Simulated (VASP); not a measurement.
# Cd3F5 (a cell with a defect) in VASP: single point with PBE

Aim: the single point of Cd3F5 (a cell with a defect) with PBE.

Program: VASP 6.6.1. These are calculated values, not measurements. Logs are shortened: lines on timing, memory, paths and dates and some standing lists are left out, and cuts for length are marked.

## Step 1: The cell of the first run

The cell holds a defect, 24 atoms: a = 7.752 Å, b = 7.752 Å, c = 7.752 Å, α = 60.00°, β = 60.00°, γ = 60.00°.

## Step 2: Single point, PBE, collinear spin

The input, INCAR:

```
SYSTEM = Cd3F5
  ALGO = Normal
  EDIFF = 1E-6
  ENCUT = 520
  GGA = PE
  ISIF = 2
  ISMEAR = -1
  ISPIN = 2
  KPAR = 2
  LASPH = .True.
  LCHARG = .False.
  LORBIT = 11
  LREAL = Auto
  LWAVE = .False.
  MAGMOM = 0.01 0.12 0.01 0.01 0.01 0.01 0.01 0.01 0.01 0.01 0.04 0.01 0.04 0.01 0.04 0.01 0.04 0.01 0.04 0.01 0.04 0.01 0 0.02
  NBANDS = 128
  NCORE = 2
  NELECT = 211.0
  NELM = 150
  NUPDOWN = 1.0
  PREC = Accurate
  SIGMA = 0.01
```

The input, KPOINTS:

```
k-points
0
Gamma
  2 2 2
  0 0 0
```

The input, POSCAR:

```
Cd3F5
1.0
    0.0000000000      5.4812345704      5.4812345704
    5.4812345704      0.0000000000      5.4812345704
    5.4812345704      5.4812345704      0.0000000000
Cd F
9 15
Direct
    0.0027783101      0.0011342973      0.0024628970
    0.3753815515      0.3737580273      0.3752015094
    0.0026627352      0.0010195088      0.4932052419
    0.0026600545      0.4917150240      0.0026880599
   -0.0401398843      0.5122663760      0.5137399609
    0.4933426181      0.0011452324      0.0025920551
    0.5138393579     -0.0417556993      0.5137400328
    0.5138985502      0.5122571565     -0.0402956193
    0.5138588128      0.5122366868      0.5137347987
    0.1253638560      0.1237423687      0.1252413245
    0.1564408235      0.1547698729      0.5943338813
    0.3758716564      0.3744510355      0.8745637324
    0.1564304736      0.5926620593      0.1562607561
    0.3759426113      0.8731423752      0.3758623488
    0.1563260926      0.5928782116      0.5940826609
    0.3760831790      0.8730789268      0.8746831848
    0.5941839712      0.1548443078      0.1562260491
    0.8748087241      0.3742267097      0.3759813005
    0.5943949650      0.1547262151      0.5941982798
    0.8747602736      0.3743696693      0.8746334007
    0.5945057731      0.5926380966      0.1562652917
    0.8746905493      0.8731916520      0.3756733270
    0.6253648988      0.6237452264      0.6252158364
    0.8753907933      0.8737447825      0.8752541380
```

Potentials or basis: VASP PAW PBE potentials, release 64 (Cd, F).

Started as:

```
> cat potpaw_PBE.64/Cd/POTCAR potpaw_PBE.64/F/POTCAR > POTCAR
> mpirun -np 4 vasp_std > vasp.out
```

OUTCAR:

```text
SYSTEM = Cd3F5
   EDIFF = 1E-6
   ENCUT = 520
   GGA = PE
   ISIF = 2
   ISMEAR = -1
   ISPIN = 2
   LASPH = .True.
   LORBIT = 11
   LREAL = Auto
   NELECT = 211.0
   NELM = 150
   NUPDOWN = 1.0
   PREC = Accurate

 ion  position               nearest neighbor table
   1  0.003  0.001  0.002-  10 2.33  22 2.36  20 2.36  16 2.36  24 2.42  11 2.59  13 2.60  17 2.60

   2  0.375  0.374  0.375-  17 2.40  13 2.40  11 2.40  15 2.40  21 2.40  19 2.40   9 2.63   8 2.63
                             7 2.63   5 2.63
   3  0.003  0.001  0.493-  10 2.33  18 2.36  14 2.36  22 2.36  24 2.42  15 2.59  19 2.59  11 2.60
[... 14 lines left out ...]
  11  0.156  0.155  0.594-   7 2.32   5 2.32   2 2.40   1 2.59   3 2.60
  12  0.376  0.374  0.875-   9 2.30   8 2.30   4 2.36   6 2.36
  13  0.156  0.593  0.156-   8 2.32   5 2.32   2 2.40   4 2.59   1 2.60
  14  0.376  0.873  0.376-   7 2.30   9 2.30   6 2.36   3 2.36
  15  0.156  0.593  0.594-   5 2.32   9 2.32   2 2.40   3 2.59   4 2.60
  16  0.376  0.873  0.875-   8 2.30   7 2.30   6 2.36   1 2.36
  17  0.594  0.155  0.156-   8 2.32   7 2.32   2 2.40   6 2.59   1 2.60
  18  0.875  0.374  0.376-   5 2.30   9 2.30   3 2.36   4 2.36
  19  0.594  0.155  0.594-   7 2.32   9 2.32   2 2.40   3 2.59   6 2.60
  20  0.875  0.374  0.875-   8 2.30   5 2.30   1 2.36   4 2.36
  21  0.595  0.593  0.156-   9 2.32   8 2.32   2 2.40   4 2.59   6 2.60
  22  0.875  0.873  0.376-   7 2.30   5 2.30   1 2.36   3 2.36
  23  0.625  0.624  0.625-   8 2.12   5 2.12   9 2.12   7 2.12
  24  0.875  0.874  0.875-   1 2.42   4 2.42   6 2.42   3 2.42

  LATTYP: Found a face centered cubic cell.
 ALAT       =    10.9624691408

  Lattice vectors:

 A1 = (   0.0000000000,   5.4812345704,   5.4812345704)
 A2 = (   5.4812345704,   0.0000000000,   5.4812345704)
 A3 = (   5.4812345704,   5.4812345704,   0.0000000000)

Analysis of symmetry for initial positions (statically):
=====================================================================
 Subroutine PRICEL returns:
 Original cell was already a primitive cell.

 Routine SETGRP: Setting up the symmetry group for a
 face centered cubic supercell.

 Subroutine GETGRP returns: Found  1 space group operations
 (whereof  1 operations were pure point group operations)
 out of a pool of 48 trial point group operations.

The static configuration has the point symmetry C_1 .

Analysis of symmetry for dynamics (positions and initial velocities):
=====================================================================
 Subroutine PRICEL returns:
 Original cell was already a primitive cell.

 Routine SETGRP: Setting up the symmetry group for a
 face centered cubic supercell.

 Subroutine GETGRP returns: Found  1 space group operations
 (whereof  1 operations were pure point group operations)
 out of a pool of 48 trial point group operations.

The dynamic configuration has the point symmetry C_1 .

Analysis of structural, dynamic, and magnetic symmetry:
=====================================================================
 Subroutine PRICEL returns:
 Original cell was already a primitive cell.

 Routine SETGRP: Setting up the symmetry group for a
 face centered cubic supercell.

 Subroutine GETGRP returns: Found  1 space group operations
 (whereof  1 operations were pure point group operations)
 out of a pool of 48 trial point group operations.

The overall configuration has the point symmetry C_1 .

 Subroutine INISYM returns: Found  1 space group operations
 (whereof  1 operations are pure point group operations),
 and found     1 'primitive' translations

----------------------------------------------------------------------------------------

                                     Primitive cell

  volume of cell :     329.3557

  direct lattice vectors                    reciprocal lattice vectors
     0.000000000  5.481234570  5.481234570    -0.091220325  0.091220325  0.091220325
     5.481234570  0.000000000  5.481234570     0.091220325 -0.091220325  0.091220325
     5.481234570  5.481234570  0.000000000     0.091220325  0.091220325 -0.091220325

  length of vectors
     7.751636268  7.751636268  7.751636268     0.157998238  0.157998238  0.157998238
[... 91 lines left out ...]
   number of dos      NEDOS =    301   number of ions     NIONS =     24
   total plane-waves  NPLWV = 216000
   dimension x,y,z NGX =    60 NGY =   60 NGZ =   60
   dimension x,y,z NGXF=   120 NGYF=  120 NGZF=  120
   ions per type =               9  15
   NGX,Y,Z   is equivalent  to a cutoff of  12.87, 12.87, 12.87 a.u.
   NGXF,Y,Z  is equivalent  to a cutoff of  25.74, 25.74, 25.74 a.u.
 SYSTEM =  Cd3F5
   PREC   = accura    normal or accurate (medium, high low for compatibility)
   ISTART =      0    job   : 0-new  1-cont  2-samecut
   ICHARG =      2    charge: 1-file 2-atom 10-const
   ISPIN  =      2    spin polarized calculation?
   LNONCOLLINEAR =      F non collinear calculations
   LSORBIT =      F    spin-orbit coupling
   LASPH  =      T    aspherical Exc in radial PAW
   ENCUT  =  520.0 eV  38.22 Ry    6.18 a.u.  14.41 14.41 14.41*2*pi/ulx,y,z
   NELM   =    150;   NELMIN=  2; NELMDL= -5     # of ELM steps
   EDIFF  = 0.1E-05   stopping-criterion for ELM
   LREAL  =      T    real-space projection
   EDIFFG = 0.1E-04   stopping-criterion for IOM
   NSW    =      0    number of steps for IOM
   IBRION =     -1    ionic relax: 0-MD 1-quasi-New 2-CG
   NFREE  =      0    steps in history (QN), initial steepest desc. (CG)
   ISIF   =      2    stress and relaxation
   ISYM   =      2    0-nonsym 1-usesym 2-fastsym
   POTIM  = 0.5000    time-step for ionic-motion
   TEBEG  =    0.0;   TEEND  =   0.0 temperature during run
   PSTRESS=    0.0 pullay stress
   NELECT =     211.0000    total number of electrons
   NUPDOWN=       1.0000    fix difference up-down
   EMIN   =  10.00;   EMAX   =-10.00  energy-range for DOS
   EFERMI =   0.00;   METHOD = LEGACY
   ISMEAR =    -1;   SIGMA  =   0.01  broadening in eV -4-tet -1-fermi 0-gaus
   EFERMI_NEDOS =   21; number of points for ismear=-14 and -15
   IALGO  =     38    algorithm
   IMIX   =      4    mixing-type and parameters
     AMIX     =   0.40;   BMIX     =  1.00
     AMIX_MAG =   1.60;   BMIX_MAG =  1.00
  volume/ion in A,a.u.               =      13.72        92.61
  Fermi-wavevector in a.u.,A,eV,Ry     =   1.411282  2.666937 27.098969  1.991718
  Thomas-Fermi vector in A             =   2.533150
   LORBIT       =     11    0 simple, 1 ext, 2 COOP (PROOUT), +10 PAW based schemes
   GGA     = PE    functional components
   LHFCALC =     F    Hartree Fock is set to
   AEXX    =    0.0000 exact exchange contribution
   IVDW    =     0    specifies the selected vdW correction
   LEPSILON=     F    determine dielectric tensor
   LRPA    =     F    only Hartree local field effects (RPA)
 spin polarized calculation
  energy-cutoff  :      520.00
  volume of cell :      329.36
 maximum number of plane-waves:      8904
 NGX is ok and might be reduce to    60
   NGX = 29   NGY = 29   NGZ = 29

 number of electron     210.9999951 magnetization       1.0000345

 Free energy of the ion-electron system (eV)
  ---------------------------------------------------
  ext. energy  EPLUGINS =         0.00000000
  ---------------------------------------------------
  free energy    TOTEN  =       -82.42836707 eV

  energy without entropy =      -82.42836707  energy(sigma->0) =      -82.42836707

 E-fermi :  -1.1416     XC(G=0): -10.2579

 val. band max:        1.9200870149   @ k =   0.5000   0.0000   0.5000
 cond. band min:       0.5502441849   @ k =   0.0000   0.0000   0.0000
 fundamental gap:     -1.3698428301
 Fermi energy:         2.2241950325

 spin component 1

 k-point     1 :       0.0000    0.0000    0.0000
  band No.  band energies     occupation
      1     -23.6679      1.00000
      2     -21.9455      1.00000
      3     -21.6616      1.00000
      4     -21.6616      1.00000
      5     -21.6083      1.00000
      6     -21.6082      1.00000
[... 949 lines left out ...]
    116       8.4389      0.00000
    117       8.4394      0.00000
 Fermi energy:        -1.1416491627

 spin component 2

 k-point     1 :       0.0000    0.0000    0.0000
  band No.  band energies     occupation
      1     -23.6645      1.00000
      2     -21.8981      1.00000
      3     -21.6097      1.00000
      4     -21.6096      1.00000
      5     -21.5495      1.00000
      6     -21.5480      1.00000
[... 949 lines left out ...]
    116       8.4844      0.00000
    117       8.4850      0.00000
 [bands above 117 left out]

------------------------ aborting loop because EDIFF is reached ----------------------------------------

  FORCE on cell =-STRESS in cart. coord.  units (eV):
  Direction    XX          YY          ZZ          XY          YZ          ZX
  --------------------------------------------------------------------------------------
  -------------------------------------------------------------------------------------
  Total        2.3504062      2.3415125      2.3463388     -0.0067403     -0.0095743      0.0075572
  in kB       11.4337411     11.3904770     11.4139549     -0.0327887     -0.0465748      0.0367624
  external PRESSURE =      11.4127243 kB  Pullay stress =       0.0000000 kB

 VOLUME and BASIS-vectors are now :
 -----------------------------------------------------------------------------
  energy-cutoff  :      520.00
  volume of cell :      329.36
      direct lattice vectors                 reciprocal lattice vectors
     0.000000000  5.481234570  5.481234570    -0.091220325  0.091220325  0.091220325
     5.481234570  0.000000000  5.481234570     0.091220325 -0.091220325  0.091220325
     5.481234570  5.481234570  0.000000000     0.091220325  0.091220325 -0.091220325

 POSITION                                       TOTAL-FORCE (eV/Angst)
 -----------------------------------------------------------------------------------
      0.01972      0.02873      0.02145         0.010786      0.011210      0.010855
      4.10522      4.11412      4.10621         0.000092      0.001069     -0.000396
      2.70896      2.71797      0.02018        -0.011188     -0.010709      0.011034
      2.70994      0.02931      2.70979        -0.011321      0.010630     -0.011000
      5.62378      8.07715      8.06907        -0.143557      0.142958      0.144078
      0.02048      2.71833      2.71040         0.010991     -0.011137     -0.010675
[... 16 lines left out ...]
      6.84585      6.85473      6.84667         0.000339     -0.000334      0.000126
      9.58667      9.59570      9.58742         0.000312     -0.000515     -0.000025
 -----------------------------------------------------------------------------------
    total drift:                                0.000680      0.001160     -0.003126

  FREE ENERGIE OF THE ION-ELECTRON SYSTEM (eV)
  ---------------------------------------------------
  free  energy   TOTEN  =       -82.4283670690 eV

  energy  without entropy=      -82.4283670690  energy(sigma->0) =      -82.42836707

 total charge

# of ion       s       p       d       tot
------------------------------------------
    1        0.210   0.146   9.655  10.011
    2        0.472   0.213   9.616  10.301
    3        0.210   0.146   9.655  10.011
    4        0.210   0.146   9.655  10.011
    5        0.280   0.235   9.678  10.192
    6        0.210   0.146   9.655  10.011
[... 16 lines left out ...]
   23        1.744   4.395   0.000   6.139
   24        1.737   4.287   0.000   6.024
--------------------------------------------------
tot         28.565  66.438  86.947 181.951

 magnetization (x)

# of ion       s       p       d       tot
------------------------------------------
    1        0.014   0.002   0.000   0.016
    2        0.196   0.004  -0.001   0.199
    3        0.014   0.002   0.000   0.016
    4        0.014   0.002   0.000   0.016
    5        0.025   0.005   0.003   0.032
    6        0.014   0.002   0.000   0.016
[... 16 lines left out ...]
   23        0.001   0.001   0.000   0.002
   24        0.002   0.013   0.000   0.015
--------------------------------------------------
tot          0.403   0.285   0.010   0.698
```

It took 6.4 min on 4 MPI ranks of Intel Xeon Platinum 8259CL at 2.50GHz (Skylake/Cascade Lake), shared host; peak memory 0.54 GiB.

What came out:

* Free energy: -82.4284 eV
* Largest force: 0.527 eV/Å
* Net moment: 1.00 μB per cell
* Site moments: Cd +0.02, +0.20, +0.03 (each value once); F +0.01, +0.04, +0.00 (each value once) μB
* Valence electrons inside the program's atomic spheres: Cd 10.01, 10.30, 10.19 (each value once); F 6.06, 6.04, 6.14, 6.02 (each value once)

Forces in eV/Å, atoms in the order of the input:
```
Cd   0.011  0.011  0.011
Cd   0.000  0.001  0.000
Cd  -0.011 -0.011  0.011
Cd  -0.011  0.011 -0.011
Cd  -0.144  0.143  0.144
Cd   0.011 -0.011 -0.011
Cd   0.143 -0.143  0.144
Cd   0.144  0.143 -0.143
Cd  -0.143 -0.144 -0.143
F    0.000  0.000  0.000
F    0.001 -0.001 -0.526
F    0.001  0.001 -0.131
F    0.000 -0.524  0.000
F   -0.001 -0.130 -0.001
F    0.524 -0.001  0.000
F    0.133 -0.001  0.000
F   -0.527  0.000  0.001
F   -0.131 -0.001  0.001
F    0.000  0.525  0.001
F    0.000  0.132  0.000
F   -0.001 -0.001  0.523
F    0.000  0.001  0.131
F    0.000  0.000  0.000
F    0.000 -0.001  0.000
```

Caveat: the k points lie up to 0.50 Å⁻¹ apart; the cell carries a net charge on a neutralising background, which shifts energy and pressure; the cell is charged against a uniform background, so pressure and absolute levels hang on convention; the total moment is fixed, so each spin has its own Fermi level and the state may be an excited one.
